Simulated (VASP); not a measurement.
# SO2 (Aea2) in VASP: a series of runs

Aim: see how the results for SO2 move with the level of theory and the settings. Levels: LDA, PBE, HSE06. Tasks: G0W0 quasiparticle levels, evGW0 quasiparticle levels.

Program: VASP 6.6.1. These are calculated values, not measurements. Logs are shortened: lines on timing, memory, paths and dates and some standing lists are left out, and cuts for length are marked.

**1. The structure**

It takes space group Aea2 (No. 41, orthorhombic). Conventional cell: a = 6.070 Å, b = 5.940 Å, c = 6.140 Å, α = 90.00°, β = 90.00°, γ = 90.00°. S (site symmetry 2) has 2 O at 1.43 Å as nearest neighbours. O (site symmetry 1) has 1 S at 1.43 Å as nearest neighbours.

**2. G0W0 quasiparticle levels, LDA**

POSCAR reads:

```
SO2
1.0
    6.0700000000      0.0000000000      0.0000000000
    0.0000000000      2.9700000000      3.0700000000
    0.0000000000     -2.9700000000      3.0700000000
S O
2 4
Direct
    0.5000000000      0.5000000000      0.5000000000
    0.0000000000      0.0000000000      0.0000000000
    0.6400000000      0.4680000000      0.7680000000
    0.3600000000      0.7680000000      0.4680000000
    0.8600000000      0.9680000000      0.2680000000
    0.1400000000      0.2680000000      0.9680000000
```

INCAR.step1 reads:

```
PREC = Accurate ; ENCUT = 450
EDIFF = 1E-8 ; ISMEAR = 0
SIGMA = 0.01 ; LREAL = F
LASPH = T ; NELM = 60
ALGO = Fast ; LWAVE = T
LCHARG = F
```

INCAR.step2 reads:

```
PREC = Accurate ; ENCUT = 450
EDIFF = 1E-8 ; ISMEAR = 0
SIGMA = 0.01 ; LREAL = F
LASPH = T ; NELM = 1
ALGO = Exact ; LWAVE = T
LCHARG = F ; NBANDS = 165
LOPTICS = T ; ISTART = 1
```

INCAR.step3 reads:

```
PREC = Accurate ; ENCUT = 450
EDIFF = 1E-8 ; ISMEAR = 0
SIGMA = 0.01 ; LREAL = F
LASPH = T ; ALGO = EVGW0
LWAVE = F ; LCHARG = F
NELMGW = 1 ; NBANDS = 165
ENCUTGW = 70 ; NOMEGA = 50
PRECFOCK = Fast ; ISTART = 1
NBANDSGW = 26
```

KPOINTS reads:

```
regular mesh
0
Gamma
  2 4 4
```

Potentials or basis: VASP PAW LDA potentials, release 64 (S_GW, O_GW).

Started as:

```console
> cat potpaw_LDA.64/S_GW/POTCAR potpaw_LDA.64/O_GW/POTCAR > POTCAR
> cp INCAR.step1 INCAR
> mpirun -np 1 vasp_std > vasp.out
> cp INCAR.step2 INCAR
> mpirun -np 1 vasp_std > vasp.out
> cp INCAR.step3 INCAR
> mpirun -np 1 vasp_std > vasp.out
```

OUTCAR:

```text
PREC = Accurate
   ENCUT = 450
   EDIFF = 1E-8
   ISMEAR = 0
   LREAL = F
   LASPH = T
   NELMGW = 1
   ENCUTGW = 70
   PRECFOCK = Fast
   ISTART = 1

 ion  position               nearest neighbor table
   1  0.500  0.500  0.500-   3 1.43   4 1.43
   2  0.000  0.000  0.000-   5 1.43   6 1.43
   3  0.640  0.468  0.768-   1 1.43
   4  0.360  0.768  0.468-   1 1.43
   5  0.860  0.968  0.268-   2 1.43
   6  0.140  0.268  0.968-   2 1.43

  LATTYP: Found a base centered orthorhombic cell.
 ALAT       =     5.9400000000
 B/A-ratio  =     1.0336700337
 C/A-ratio  =     1.0218855219

  Lattice vectors:

 A1 = (   0.0000000000,   2.9700000000,  -3.0700000000)
 A2 = (   0.0000000000,   2.9700000000,   3.0700000000)
 A3 = (   6.0700000000,   0.0000000000,   0.0000000000)

Analysis of symmetry for initial positions (statically):
=====================================================================
 Subroutine PRICEL returns:
 Original cell was already a primitive cell.

 Routine SETGRP: Setting up the symmetry group for a
 base centered orthorhombic supercell.

 Subroutine GETGRP returns: Found  4 space group operations
 (whereof  2 operations were pure point group operations)
 out of a pool of  8 trial point group operations.

The static configuration has the point symmetry C_2 .
 The point group associated with its full space group is C_2v.

Analysis of symmetry for dynamics (positions and initial velocities):
=====================================================================
 Subroutine PRICEL returns:
 Original cell was already a primitive cell.

 Routine SETGRP: Setting up the symmetry group for a
 base centered orthorhombic supercell.

 Subroutine GETGRP returns: Found  4 space group operations
 (whereof  2 operations were pure point group operations)
 out of a pool of  8 trial point group operations.

The dynamic configuration has the point symmetry C_2 .
 The point group associated with its full space group is C_2v.

 Subroutine INISYM returns: Found  4 space group operations
 (whereof  2 operations are pure point group operations),
 and found     1 'primitive' translations

----------------------------------------------------------------------------------------

                                     Primitive cell

  volume of cell :     110.6913

  direct lattice vectors                    reciprocal lattice vectors
     6.070000000  0.000000000  0.000000000     0.164744646  0.000000000  0.000000000
     0.000000000  2.970000000  3.070000000     0.000000000  0.168350168  0.162866450
     0.000000000 -2.970000000  3.070000000     0.000000000 -0.168350168  0.162866450

  length of vectors
     6.070000000  4.271510272  4.271510272     0.164744646  0.234237613  0.234237613

  position of ions in fractional coordinates (direct lattice)
     0.500000000  0.500000000  0.500000000
     0.000000000  0.000000000  0.000000000
     0.640000000  0.468000000  0.768000000
     0.360000000  0.768000000  0.468000000
     0.860000000  0.968000000  0.268000000
     0.140000000  0.268000000  0.968000000

  ion indices of the primitive-cell ions
   primitive index   ion index
                 1           1
                 2           2
                 3           3
                 4           4
                 5           5
                 6           6

----------------------------------------------------------------------------------------

 KPOINTS: regular mesh

Automatic generation of k-mesh.
 Grid dimensions read from file:
 generate k-points for:    2    4    4

 Generating k-lattice:

  Cartesian coordinates                     Fractional coordinates (reciprocal lattice)
     0.082372323  0.000000000  0.000000000     0.500000000  0.000000000  0.000000000
     0.000000000  0.042087542  0.040716612     0.000000000  0.250000000  0.000000000
     0.000000000 -0.042087542  0.040716612     0.000000000  0.000000000  0.250000000

  Length of vectors
     0.082372323  0.058559403  0.058559403

  Shift w.r.t. Gamma in fractional coordinates (k-lattice)
     0.000000000  0.000000000  0.000000000

 Subroutine IBZKPT returns following result:
 ===========================================

 Found     14 irreducible k-points:

 Following reciprocal coordinates:
            Coordinates               Weight
  0.000000  0.000000  0.000000      1.000000
  0.500000  0.000000  0.000000      1.000000
  0.000000  0.250000 -0.000000      4.000000
  0.500000  0.250000 -0.000000      4.000000
  0.000000  0.500000 -0.000000      2.000000
  0.500000  0.500000 -0.000000      2.000000
  0.000000  0.250000  0.250000      2.000000
  0.500000  0.250000  0.250000      2.000000
  0.000000  0.500000  0.250000      4.000000
  0.500000  0.500000  0.250000      4.000000
  0.000000 -0.250000  0.250000      2.000000
  0.500000 -0.250000  0.250000      2.000000
  0.000000  0.500000  0.500000      1.000000
  0.500000  0.500000  0.500000      1.000000
   k-points           NKPTS =     14   k-points in BZ     NKDIM =     32   number of bands    NBANDS=    165
   number of dos      NEDOS =    301   number of ions     NIONS =      6
   total plane-waves  NPLWV =  37800
   dimension x,y,z NGX =    42 NGY =   30 NGZ =   30
   dimension x,y,z NGXF=    84 NGYF=   60 NGZF=   60
   ions per type =               2   4
   NGX,Y,Z   is equivalent  to a cutoff of  11.50, 11.68, 11.68 a.u.
   NGXF,Y,Z  is equivalent  to a cutoff of  23.01, 23.35, 23.35 a.u.
 SYSTEM =  unknown system
   PREC   = accura    normal or accurate (medium, high low for compatibility)
   ISTART =      1    job   : 0-new  1-cont  2-samecut
   ICHARG =      0    charge: 1-file 2-atom 10-const
   ISPIN  =      1    spin polarized calculation?
   LNONCOLLINEAR =      F non collinear calculations
   LSORBIT =      F    spin-orbit coupling
   LASPH  =      T    aspherical Exc in radial PAW
   ENCUT  =  450.0 eV  33.07 Ry    5.75 a.u.  10.50  7.39  7.39*2*pi/ulx,y,z
   NELM   =     60;   NELMIN=  2; NELMDL=  0     # of ELM steps
   EDIFF  = 0.1E-07   stopping-criterion for ELM
   LREAL  =      F    real-space projection
   EDIFFG = 0.1E-06   stopping-criterion for IOM
   NSW    =      0    number of steps for IOM
   IBRION =     -1    ionic relax: 0-MD 1-quasi-New 2-CG
   NFREE  =      0    steps in history (QN), initial steepest desc. (CG)
   ISIF   =      0    stress and relaxation
   ISYM   =      3    0-nonsym 1-usesym 2-fastsym
   POTIM  = 0.5000    time-step for ionic-motion
   TEBEG  =    0.0;   TEEND  =   0.0 temperature during run
   PSTRESS=    0.0 pullay stress
   NELECT =      36.0000    total number of electrons
   NUPDOWN=      -1.0000    fix difference up-down
   EMIN   =  10.00;   EMAX   =-10.00  energy-range for DOS
   EFERMI =   0.00;   METHOD = LEGACY
   ISMEAR =     0;   SIGMA  =   0.01  broadening in eV -4-tet -1-fermi 0-gaus
   EFERMI_NEDOS =   21; number of points for ismear=-14 and -15
   IALGO  =     38    algorithm
   IMIX   =      4    mixing-type and parameters
     AMIX     =   0.40;   BMIX     =  1.00
     AMIX_MAG =   1.60;   BMIX_MAG =  1.00
  volume/ion in A,a.u.               =      18.45       124.50
  Fermi-wavevector in a.u.,A,eV,Ry     =   1.125826  2.127502 17.245160  1.267484
  Thomas-Fermi vector in A             =   2.262505
   LORBIT       =      0    0 simple, 1 ext, 2 COOP (PROOUT), +10 PAW based schemes
   GGA     = CA    functional components
   LHFCALC =     T    Hartree Fock is set to
   PRECFOCK=fast      Normal, Fast or Accurate (Low or Medium for compatibility)
   ENCUT4O =  -1.0   cutoff for four orbital integrals eV
   NKREDX  =     1    reduce k-point grid by
   NKREDY  =     1    reduce k-point grid by
   NKREDZ  =     1    reduce k-point grid by
   AEXX    =    1.0000 exact exchange contribution
   HFSCREEN=    0.0000 screening length (either q_TF or 0.3 A-1)
   HFSCREENC=   0.0000 screening length for correlation (either q_TF or 0.3 A-1)
   ENCUTFOCK=  -1.0 apply spherical cutoff to Coloumb kernel
   IVDW    =     0    specifies the selected vdW correction
   LEPSILON=     F    determine dielectric tensor
   LRPA    =     F    only Hartree local field effects (RPA)
   LRPAFORCE           =     F    calculate RPA forces
   ENCUTGW             =  70.0    cutoff for response function in eV
   ENCUTGWSOFT         =  56.0    soft cutoff for Coulomb kernel in GW response function in eV
   ENCUTLF             =  -1.0    cutoff for local field effects
   NELMGW              =     1    number of iterations in solving QP/BSE equation
   NELMHF              =     1    number of iterations in the inner HF iteration
   NKREDLFX            =     1    NKREDLFY  =   1   NKREDLFZ  =   1
 non-spin polarized calculation
 Gauss-broadening in eV      SIGMA  =   0.01
  energy-cutoff  :      450.00
  volume of cell :      110.69
 maximum number of plane-waves:      2425
 NGX is ok and might be reduce to    42
  NGX = 24; NGY = 16; NGZ = 16
   NGX = 21   NGY = 15   NGZ = 15
 maximum number of plane-waves:       154
 NGX is ok and might be reduce to    18

 QP shifts <psi_nk| G(iteration)W_0 |psi_nk>: iteration 1
 for sc-GW calculations column KS-energies equals QP-energies in previous step
 and V_xc(KS)=  KS-energies - (<T + V_ion + V_H > + <T+V_H+V_ion>^1  + <V_x>^1)

 k-point   1 :       0.0000    0.0000    0.0000
  band No.  KS-energies  QP-energies   sigma(KS)   V_xc(KS)     V^pw_x(r,r')   Z            occupation Imag(sigma)

      1     -23.0965     -25.3074     -21.9561     -18.6632     -30.4781       0.6714       2.0000       1.7114
      2     -22.9127     -25.1506     -22.1752     -18.8716     -30.6118       0.6774       2.0000       1.6528
      3     -20.4656     -23.1531     -23.5931     -19.9590     -31.6059       0.7395       2.0000       1.4467
      4     -20.3999     -23.1063     -23.6819     -20.0536     -31.6802       0.7459       2.0000       1.4302
      5      -9.6697     -11.2016     -19.2538     -17.0478     -24.8757       0.6944       2.0000       0.5035
      6      -9.1546     -10.6365     -19.7571     -17.5980     -25.2971       0.6864       2.0000       0.4184
[... 18 lines left out ...]
     25       8.4965      10.1807      -7.3181      -9.3194      -4.1432       0.8416       0.0000      -0.1556
     26       8.5528      11.2043     -11.7230     -15.1325      -8.2385       0.7777       0.0000      -0.1547

 k-point   2 :       0.5000    0.0000    0.0000
  band No.  KS-energies  QP-energies   sigma(KS)   V_xc(KS)     V^pw_x(r,r')   Z            occupation Imag(sigma)

      1     -23.0066     -25.2244     -22.0614     -18.7626     -30.5417       0.6723       2.0000       1.6824
      2     -23.0066     -25.2244     -22.0614     -18.7626     -30.5417       0.6723       2.0000       1.6824
      3     -20.4305     -23.1388     -23.6426     -20.0115     -31.6467       0.7459       2.0000       1.4369
      4     -20.4305     -23.1388     -23.6426     -20.0115     -31.6467       0.7459       2.0000       1.4369
      5      -9.4432     -10.9535     -19.4435     -17.2606     -25.0190       0.6919       2.0000       0.4668
      6      -9.4432     -10.9535     -19.4435     -17.2606     -25.0190       0.6919       2.0000       0.4668
[... 18 lines left out ...]
     25       8.4392      10.5322      -8.8729     -11.4518      -5.5475       0.8116       0.0000      -0.1299
     26       8.4392      10.5322      -8.8729     -11.4518      -5.5475       0.8116       0.0000      -0.1299

 k-point   3 :       0.0000    0.2500   -0.0000
  band No.  KS-energies  QP-energies   sigma(KS)   V_xc(KS)     V^pw_x(r,r')   Z            occupation Imag(sigma)

      1     -23.0565     -25.2782     -22.0066     -18.7111     -30.5117       0.6741       2.0000       1.6983
      2     -22.9257     -25.1622     -22.1635     -18.8608     -30.6079       0.6772       2.0000       1.6566
      3     -20.4618     -23.1549     -23.5992     -19.9651     -31.6099       0.7411       2.0000       1.4450
      4     -20.4163     -23.1248     -23.6595     -20.0295     -31.6603       0.7461       2.0000       1.4339
      5      -9.7322     -11.2563     -19.0953     -16.8973     -24.7196       0.6934       2.0000       0.5201
      6      -9.3988     -10.8951     -19.3562     -17.1903     -24.9089       0.6909       2.0000       0.4625
[... 294 lines left out ...]
      1     -22.9847     -25.2221     -22.1135     -18.8146     -30.5926       0.6782       2.0000       1.6748
      2     -22.9150     -25.1508     -22.1779     -18.8752     -30.6201       0.6769       2.0000       1.6522
      3     -20.4915     -23.1759     -23.5588     -19.9239     -31.5745       0.7385       2.0000       1.4525
      4     -20.4249     -23.1350     -23.6502     -20.0181     -31.6495       0.7461       2.0000       1.4349
      5      -9.9689     -11.4505     -18.4186     -16.2727     -24.0682       0.6904       2.0000       0.5856
      6      -9.8640     -11.3909     -19.0395     -16.8295     -24.7096       0.6909       2.0000       0.5417
[... 18 lines left out ...]
     25       8.6786      10.2052      -6.7733      -8.5849      -3.6195       0.8427       0.0000      -0.1592
     26       8.9399      10.5459      -7.3155      -9.2494      -4.2036       0.8304       0.0000      -0.1149

 k-point  14 :       0.5000    0.5000    0.5000
  band No.  KS-energies  QP-energies   sigma(KS)   V_xc(KS)     V^pw_x(r,r')   Z            occupation Imag(sigma)

      1     -22.9498     -25.1900     -22.1460     -18.8454     -30.6068       0.6787       2.0000       1.6635
      2     -22.9498     -25.1900     -22.1460     -18.8454     -30.6068       0.6787       2.0000       1.6635
      3     -20.4589     -23.1459     -23.6033     -19.9695     -31.6105       0.7394       2.0000       1.4433
      4     -20.4589     -23.1459     -23.6033     -19.9695     -31.6105       0.7394       2.0000       1.4433
      5      -9.9270     -11.4362     -18.7029     -16.5254     -24.3562       0.6931       2.0000       0.5678
      6      -9.9270     -11.4362     -18.7029     -16.5254     -24.3562       0.6931       2.0000       0.5678
[... 18 lines left out ...]
     25       8.9773      10.6631      -7.1602      -9.1880      -3.9037       0.8314       0.0000      -0.1317
     26       8.9773      10.6631      -7.1602      -9.1880      -3.9037       0.8314       0.0000      -0.1317
```

Run time: 5.9 min. Hardware: 1 thread of Intel Xeon 6975P-C (Granite Rapids), shared host; peak memory 1.9 GiB.

Results:

* Band gap on the k mesh, mean-field level: 2.71 eV, indirect (least direct gap 3.37 eV)
* Quasiparticle gap: 6.29 eV
* Least direct quasiparticle gap: 7.02 eV

Caveat: the k mesh is coarse (spacing up to 0.52 Å⁻¹), so the values aren't converged; bands, screening cutoff and mesh are small and nothing is extrapolated, so the quasiparticle values aren't converged. A k mesh can miss the band edges.

[end of part 1 of 2]
